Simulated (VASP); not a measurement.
Wanted: the native input for a VASP 6.6.1 run.

- Task: single point
- Functional: PBEsol
- Potentials or basis: VASP PAW PBE potentials, release 64 (Ti_sv, Cd)
- Cutoff: 520 eV
- k mesh: 11 × 11 × 4
- Occupations: fermi-dirac, width 0.08 eV
- Spin: no spin polarisation
- Dipole correction: no
- Further INCAR settings: ALGO = Normal; EDIFF = 1e-06; NBANDS = 32

The structure of TiCd lies in POSCAR:

```
TiCd
1.0
    2.9040000000      0.0000000000      0.0000000000
    0.0000000000      2.9040000000      0.0000000000
    0.0000000000      0.0000000000      8.8644600000
Ti Cd
2 2
Direct
    0.0000000000      0.5000000000      0.6080000000
    0.5000000000      0.0000000000      0.3920000000
    0.0000000000      0.5000000000      0.1300000000
    0.5000000000      0.0000000000      0.8700000000
```

This cell differs from its parent crystal: zz strain of -1 %.

One way to write it, as run:

INCAR

```
SYSTEM = TiCd
ALGO = Normal
EDIFF = 1E-6
ENCUT = 520
GGA = PS
ISIF = 2
ISMEAR = -1
LASPH = .True.
LCHARG = .True.
LELF = .True.
LREAL = .False.
LVHAR = .True.
LWAVE = .False.
NBANDS = 32
NELM = 60
PREC = Accurate
SIGMA = 0.08
```

KPOINTS

```
k-points
0
Gamma
  11 11 4
  0 0 0
```

Potentials or basis: VASP PAW PBE potentials, release 64 (Ti_sv, Cd).

Launch:

```console
$ cat potpaw_PBE.64/Ti_sv/POTCAR potpaw_PBE.64/Cd/POTCAR > POTCAR
$ mpirun -np 1 vasp_std > vasp.out
```

Results of the run:

```json
{
  "Pressure": "-2.1 GPa",
  "Largest force": "0.242 eV/Å",
  "Band gap on the k mesh": "zero (bands 24 and 25 overlap by 0.58 eV)"
}
```

Caveat: the cell differs from its parent crystal (zz strain of -1 %); the PAW data sets were made with another functional, which shifts forces and pressure a little.

Run time: 4.7 min on 1 thread of Oxide Virtual Turin-like Processor, with other jobs on the host, peak memory 0.24 GiB.
